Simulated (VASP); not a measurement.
# Driving VASP from ASE on BAs, part 2 of 3

Do ASE scripts that read BAs from different structure formats give one answer, and do several routes find one equilibrium volume? All runs use LDA. Left out of this account: 2 further runs (self-consistent run: it stopped with no message; fields: a reference on another mesh). The start is a cell from a database of measured crystal structures.

VASP 6.6.1; LDA; plane waves and PAW (B, As).

So far. Step 2 (Total energy, forces and stress (LDA, through ASE)): The pressure is -3.08 GPa and the largest force 0.000 eV/Å, so the cell is not at a minimum at these settings. Step 3 (A single point (LDA, through ASE)): The energy lies -0.43 meV an atom from the first script, since this cell and mesh sample the zone at other points.

**4. Full relaxation (LDA, through ASE)**

System of this step: BAs. The structure is cubic, space group F-43m (No. 216). Conventional cell: a = 4.777 Å, b = 4.777 Å, c = 4.777 Å, α = 90.00°, β = 90.00°, γ = 90.00°. Nearest to B lie 4 As at 2.07 Å. Nearest to As lie 4 B at 2.07 Å. Farther neighbours are not listed.

Properties are meant for the cell that this level of theory prefers, so cell and atoms are relaxed first (ISIF = 3) until forces and stress are small; EDIFFG sets the threshold.

run.py

```python
import numpy as np
from ase.calculators.vasp import Vasp
from ase import Atoms

atoms = Atoms(['B', 'As'],
              cell=[[0.0, 2.3885, 2.3885], [2.3885, 0.0, 2.3885], [2.3885, 2.3885, 0.0]],
              scaled_positions=[[0.0, 0.0, 0.0], [0.25, 0.25, 0.25]],
              pbc=True)

calc = Vasp(
    xc='lda',
    pp='LDA',
    prec='Accurate',
    encut=420,
    ediff=1e-06,
    nelm=100,
    ismear=-1,
    sigma=0.05,
    lreal=False,
    algo='Normal',
    nbands=10,
    lorbit=11,
    lwave=False,
    lcharg=False,
    kpar=2,
    ibrion=2,
    nsw=60,
    isif=3,
    ediffg=-0.01,
    pp_version='64',
    setups={'B': '', 'As': ''},
    kpts=(9, 9, 9),
    gamma=True,
    txt='vasp.out',
)
atoms.calc = calc

print("energy (eV):", round(atoms.get_potential_energy(), 6))
print("Fermi level (eV):", round(calc.get_fermi_level(), 4))
print("forces (eV/A):")
print(np.round(atoms.get_forces(), 4))
print("stress (GPa, Voigt, tension positive):", np.round(atoms.get_stress() * 160.21766, 3))
print("cell (A, degrees):", np.round(atoms.cell.cellpar(), 4))
print("volume (A^3):", round(atoms.get_volume(), 4))
print("positions:")
print(np.round(atoms.get_scaled_positions(), 5))
```

PAW data sets: B and As (LDA family, release 64).

Run with:

```
export ASE_VASP_COMMAND="mpirun -np 2 vasp_std"
python run.py
```

The log of the run:

```text
energy (eV): -12.925466
Fermi level (eV): 6.9556
forces (eV/A):
[[ 0.  0.  0.]
 [-0. -0. -0.]]
stress (GPa, Voigt, tension positive): [ 0.007  0.007  0.007 -0.    -0.     0.   ]
cell (A, degrees): [ 3.3534  3.3534  3.3534 60.     60.     60.    ]
volume (A^3): 26.6659
positions:
[[0.   0.   0.  ]
 [0.25 0.25 0.25]]
```

Wall time 5.4 s (2 MPI ranks of AMD EPYC 9R45, shared host); peak memory 0.22 GiB; 9 s of CPU time.

The INCAR that ASE wrote:

```
ENCUT = 420.000000
SIGMA = 0.050000
EDIFF = 1.00e-06
EDIFFG = -1.00e-02
ALGO = Normal
PREC = Accurate
IBRION = 2
ISIF = 3
ISMEAR = -1
KPAR = 2
LORBIT = 11
NBANDS = 10
NELM = 100
NSW = 60
LCHARG = .FALSE.
LWAVE = .FALSE.
LREAL = .FALSE.
```

ASE turned this into the KPOINTS:

```
KPOINTS created by Atomic Simulation Environment
0
Gamma
9 9 9
0 0 0
```

VASP's own log, vasp.out:

```text
[... set-up lines as in an earlier step ...]
 entering main loop
       N       E                     dE             d eps       ncg     rms          rms(c)
[... 12 cycles as in an earlier step ...]
   1 F= -.12919719E+02 E0= -.12919719E+02  d E =-.129197E+02
 curvature:   0.00 expect dE= 0.000E+00 dE for cont linesearch  0.000E+00
 trial: gam= 0.00000 g(F)=  0.511E-47 g(S)=  0.198E-01 ort = 0.000E+00 (trialstep = 0.100E+01)
 search vector abs. value=  0.198E-01
 bond charge predicted
       N       E                     dE             d eps       ncg     rms          rms(c)
DAV:   1    -0.129366889156E+02   -0.16969E-01   -0.41119E-01   778   0.407E+00    0.646E-01
DAV:   2    -0.129258501840E+02    0.10839E-01   -0.17459E-02   750   0.697E-01    0.324E-01
DAV:   3    -0.129223802146E+02    0.34700E-02   -0.71060E-03   776   0.398E-01    0.110E-01
DAV:   4    -0.129221751940E+02    0.20502E-03   -0.29494E-04   798   0.995E-02    0.723E-02
DAV:   5    -0.129221515679E+02    0.23626E-04   -0.30329E-05   842   0.319E-02    0.326E-02
DAV:   6    -0.129221507774E+02    0.79052E-06   -0.18822E-06   718   0.783E-03
   2 F= -.12922151E+02 E0= -.12922151E+02  d E =-.243148E-02
 trial-energy change:   -0.002431  1 .order   -0.002176   -0.019839    0.015487
 step:   0.5722(harm=  0.5616)  dis= 0.00000  next Energy=   -12.925443 (dE=-0.572E-02)
 bond charge predicted
       N       E                     dE             d eps       ncg     rms          rms(c)
DAV:   1    -0.129281313562E+02   -0.59798E-02   -0.74327E-02   778   0.171E+00    0.273E-01
DAV:   2    -0.129261366079E+02    0.19947E-02   -0.33555E-03   740   0.302E-01    0.137E-01
DAV:   3    -0.129255119928E+02    0.62462E-03   -0.12542E-03   780   0.168E-01    0.423E-02
DAV:   4    -0.129254705936E+02    0.41399E-04   -0.58993E-05   812   0.440E-02    0.284E-02
DAV:   5    -0.129254667039E+02    0.38897E-05   -0.48978E-06   842   0.129E-02    0.131E-02
DAV:   6    -0.129254665594E+02    0.14451E-06   -0.31075E-07   392   0.321E-03
   3 F= -.12925467E+02 E0= -.12925466E+02  d E =-.574726E-02
 curvature:  -0.28 expect dE=-0.246E-07 dE for cont linesearch -0.246E-07
 trial: gam=-0.00210 g(F)=  0.236E-46 g(S)=  0.876E-07 ort = 0.417E-04 (trialstep = 0.914E+00)
 search vector abs. value=  0.100E-09
 reached required accuracy - stopping structural energy minimisation
```

Parts of OUTCAR (step 4):

```text
The static configuration has the point symmetry T_d .

 Found     35 irreducible k-points:

   NELECT =       8.0000    total number of electrons

 E-fermi :   6.9556

 k-point     1 :       0.0000    0.0000    0.0000
  band No.  band energies     occupation
      1      -9.1706      2.00000
      2       6.4052      1.99997
      3       6.4052      1.99997
      4       6.4052      1.99997
      5       9.6826      0.00000
      6       9.6826      0.00000
      7       9.6826      0.00000
      8      11.3775      0.00000
      9      15.8717      0.00000
    ...

 k-point     2 :       0.1111    0.0000    0.0000
  band No.  band energies     occupation
      1      -8.9646      2.00000
      2       4.7525      2.00000
      3       6.0355      2.00000
      4       6.0355      2.00000
      5       9.8644      0.00000
      6      10.1672      0.00000
      7      10.1672      0.00000
      8      12.3529      0.00000
      9      16.6668      0.00000
    ...

  Total       -0.0011003     -0.0011003     -0.0011003     -0.0000000      0.0000000      0.0000000
  in kB       -0.0661087     -0.0661087     -0.0661087     -0.0000000      0.0000000      0.0000000
  external PRESSURE =      -0.0661087 kB  Pullay stress =       0.0000000 kB

  energy-cutoff  :      420.00
  volume of cell :       26.67
      direct lattice vectors                 reciprocal lattice vectors
     0.000000000  2.371238071  2.371238071    -0.210860312  0.210860312  0.210860312
     2.371238071  0.000000000  2.371238071     0.210860312 -0.210860312  0.210860312
     2.371238071  2.371238071 -0.000000000     0.210860312  0.210860312 -0.210860312

 POSITION                                       TOTAL-FORCE (eV/Angst)
 -----------------------------------------------------------------------------------
      0.00000      0.00000      0.00000         0.000000      0.000000      0.000000
      1.18562      1.18562      1.18562        -0.000000     -0.000000     -0.000000
 -----------------------------------------------------------------------------------
    total drift:                                0.000000      0.000000      0.000000

  FREE ENERGIE OF THE ION-ELECTRON SYSTEM (eV)
  ---------------------------------------------------
  free  energy   TOTEN  =       -12.9254665594 eV

  energy  without entropy=      -12.9254663860  energy(sigma->0) =      -12.92546647

 reached required accuracy - stopping structural energy minimisation

 total charge
# of ion       s       p       d       tot
------------------------------------------
    1        0.654   1.204   0.000   1.858
    2        1.178   1.693   0.091   2.962
--------------------------------------------------
tot          1.832   2.897   0.091   4.819

[... 7 parts as in an earlier step ...]

[... 5 further parts left out ...]
```

CONTCAR:

```
B  As
   1.00000000000000
     0.0000000000000000    2.3712380711402141    2.3712380711402141
     2.3712380711402141    0.0000000000000000    2.3712380711402141
     2.3712380711402141    2.3712380711402141   -0.0000000000000000
  B               As
     1     1
Direct
     0.0000000000000000    0.0000000000000000    0.0000000000000000
     0.2500000000000000    0.2500000000000000    0.2500000000000000
```

The run keeps the 24 symmetry operations of its start, so it cannot find a distortion of lower symmetry.

Step by step:

| step | energy less that of the first step (eV) | largest force (eV/Å) | pressure (GPa) | volume (Å³) |
| --- | --- | --- | --- | --- |
| 1 | 0.0000 | 0.0000 | -3.08 | 27.25 |
| 2 | -0.0024 | 0.0000 | 2.50 | 26.23 |
| 3 | -0.0057 | 0.0000 | -0.01 | 26.67 |

```
conventional cell, symmetrised  before  after  change
                         a (Å)   4.777  4.742  -0.7 %
                         b (Å)   4.777  4.742  -0.7 %
                         c (Å)   4.777  4.742  -0.7 %
              volume (Å³/atom)   13.63  13.33  -2.2 %
```

The relaxed structure:

```xyz
2
Lattice="0.0000 2.3712 2.3712 2.3712 0.0000 2.3712 2.3712 2.3712 0.0000" Properties=species:S:1:pos:R:3 pbc="T T T"
B     0.0000    0.0000    0.0000
As    1.1856    1.1856    1.1856
```

This step gave:

- electrons: 8
- bands: 10
- irreducible k-points: 35
- free energy (TOTEN): -12.93 eV
- Fermi energy: 6.956 eV
- pressure: -0.006611 GPa
- conduction bottom at k: 0.4444, 0.4444, 0
- SCF cycles over all ionic steps: 24
- gap on the k-mesh: 1.148 eV
- least direct gap on the k-mesh: 3.277 eV

It ends with forces that vanish by symmetry and a pressure of -0.01 GPa.

**5. Equation of state by an ASE loop (LDA)**

An ASE loop scales the volume and fits the energies, which gives the bulk modulus from energies alone.

run.py

```python
import numpy as np
from ase.calculators.vasp import Vasp
from ase.io import read
from ase.eos import EquationOfState
from ase.units import GPa

atoms = read('BAs.cif')

calc = Vasp(
    xc='lda',
    pp='LDA',
    prec='Accurate',
    encut=420,
    ediff=1e-06,
    nelm=100,
    ismear=-1,
    sigma=0.05,
    lreal=False,
    algo='Normal',
    nbands=10,
    lorbit=11,
    lwave=False,
    lcharg=False,
    kpar=2,
    isif=2,
    pp_version='64',
    setups={'B': '', 'As': ''},
    kpts=(9, 9, 9),
    gamma=True,
    txt='vasp.out',
)
atoms.calc = calc

cell, volumes, energies = atoms.get_cell(), [], []
for x in [0.94, 0.96, 0.98, 1.0, 1.02, 1.04, 1.06]:
    atoms.set_cell(cell * x ** (1 / 3), scale_atoms=True)
    volumes.append(atoms.get_volume())
    energies.append(atoms.get_potential_energy())
    print(f"{x:.2f}  V = {volumes[-1]:.4f} A^3  E = {energies[-1]:.6f} eV")
v0, e0, b0 = EquationOfState(volumes, energies, eos="birchmurnaghan").fit()
print(f"V0 = {v0:.4f} A^3  E0 = {e0:.6f} eV  B0 = {b0 / GPa:.2f} GPa")
```

BAs.cif

```cif
data_BAs
_cell_length_a 3.37784909
_cell_length_b 3.37784909
_cell_length_c 3.37784909
_cell_angle_alpha 60.00000000
_cell_angle_beta 60.00000000
_cell_angle_gamma 60.00000000
_space_group_name_H-M_alt 'P1'
_space_group_name_Hall 'P 1'
_space_group_IT_number 1
loop_
_space_group_symop_operation_xyz
'x,y,z'
loop_
_atom_site_label
_atom_site_type_symbol
_atom_site_symmetry_multiplicity
_atom_site_Wyckoff_symbol
_atom_site_fract_x
_atom_site_fract_y
_atom_site_fract_z
_atom_site_occupancy
B1 B 1 a 0.0000000000 0.0000000000 0.0000000000 1
As1 As 1 a 0.2500000000 0.2500000000 0.2500000000 1
```

The log of the run:

```text
0.94  V = 25.6173 A^3  E = -12.904889 eV
0.96  V = 26.1624 A^3  E = -12.920763 eV
0.98  V = 26.7074 A^3  E = -12.925340 eV
1.00  V = 27.2525 A^3  E = -12.919719 eV
1.02  V = 27.7975 A^3  E = -12.904925 eV
1.04  V = 28.3426 A^3  E = -12.881860 eV
1.06  V = 28.8876 A^3  E = -12.851357 eV
V0 = 26.6699 A^3  E0 = -12.925360 eV  B0 = 147.43 GPa
```

Elapsed: 19 s, on 2 MPI ranks; peak memory 0.2 GiB; 31 s of CPU time.

The INCAR that ASE wrote:

```
ENCUT = 420.000000
SIGMA = 0.050000
EDIFF = 1.00e-06
ALGO = Normal
PREC = Accurate
ISIF = 2
ISMEAR = -1
KPAR = 2
LORBIT = 11
NBANDS = 10
NELM = 100
LCHARG = .FALSE.
LWAVE = .FALSE.
LREAL = .FALSE.
```

ASE turned this into the KPOINTS:

```
KPOINTS created by Atomic Simulation Environment
0
Gamma
9 9 9
0 0 0
```

vasp.out (the last of its runs):

```text
[banner, memory and clock lines left out]
running    2 mpi-ranks, on    1 nodes
 distrk:  each k-point on    1 cores,    2 groups
 distr:  one band on    1 cores,    1 groups

 POSCAR found type information on POSCAR B As
 POSCAR found :  2 types and       2 ions
 LDA part: xc-table for (Slater(with rela. corr.)+CA(PZ))
 , standard interpolation
 POSCAR, INCAR and KPOINTS ok, starting setup
 FFT: planning ... GRIDC
 FFT: planning ... GRID_SOFT
 FFT: planning ... GRID
 WAVECAR not read
 WARNING: random wavefunctions but no delay for mixing, default for NELMDL
 entering main loop
       N       E                     dE             d eps       ncg     rms          rms(c)
DAV:   1     0.792138555471E+01    0.79214E+01   -0.32735E+03   700   0.589E+02
DAV:   2    -0.129261133596E+02   -0.20847E+02   -0.20110E+02   976   0.957E+01
DAV:   3    -0.134568286752E+02   -0.53072E+00   -0.52968E+00   806   0.155E+01
DAV:   4    -0.134584669377E+02   -0.16383E-02   -0.16382E-02   876   0.993E-01
DAV:   5    -0.134584700359E+02   -0.30983E-05   -0.30982E-05   824   0.413E-02    0.460E+00
DAV:   6    -0.129289191834E+02    0.52955E+00   -0.15517E+00   758   0.517E+00    0.219E+00
DAV:   7    -0.128635940893E+02    0.65325E-01   -0.15043E-01   850   0.210E+00    0.852E-01
DAV:   8    -0.128513304031E+02    0.12264E-01   -0.22538E-02   772   0.816E-01    0.940E-02
DAV:   9    -0.128513474531E+02   -0.17050E-04   -0.71258E-04   818   0.171E-01    0.515E-02
DAV:  10    -0.128513563024E+02   -0.88493E-05   -0.85911E-05   754   0.550E-02    0.129E-02
DAV:  11    -0.128513577031E+02   -0.14007E-05   -0.13632E-06   824   0.882E-03    0.110E-02
DAV:  12    -0.128513575193E+02    0.18381E-06   -0.90237E-07   432   0.417E-03
   1 F= -.12851358E+02 E0= -.12851357E+02  d E =-.928853E-07
```

(Part 2 of 3 ends here.)

[Lines on the potential files, build, host, timing and source positions are cut from VASP's logs without a mark.]

[Logs are printed without paths, hosts, clocks, repeated set-up lines and the standing remarks that a program may print on its own settings, such as how far it seeks lower states.]

[Hosts, paths, dates, database ids (printed as entryN), source tags and the programs' standing remarks are cut or masked in the printed files.]

[A measured line is paired with the nearest computed mode of its activity, which favours agreement.]

[In band tables of VASP the shares of atoms and orbitals are scaled to a sum of 1 inside the atoms' spheres.]
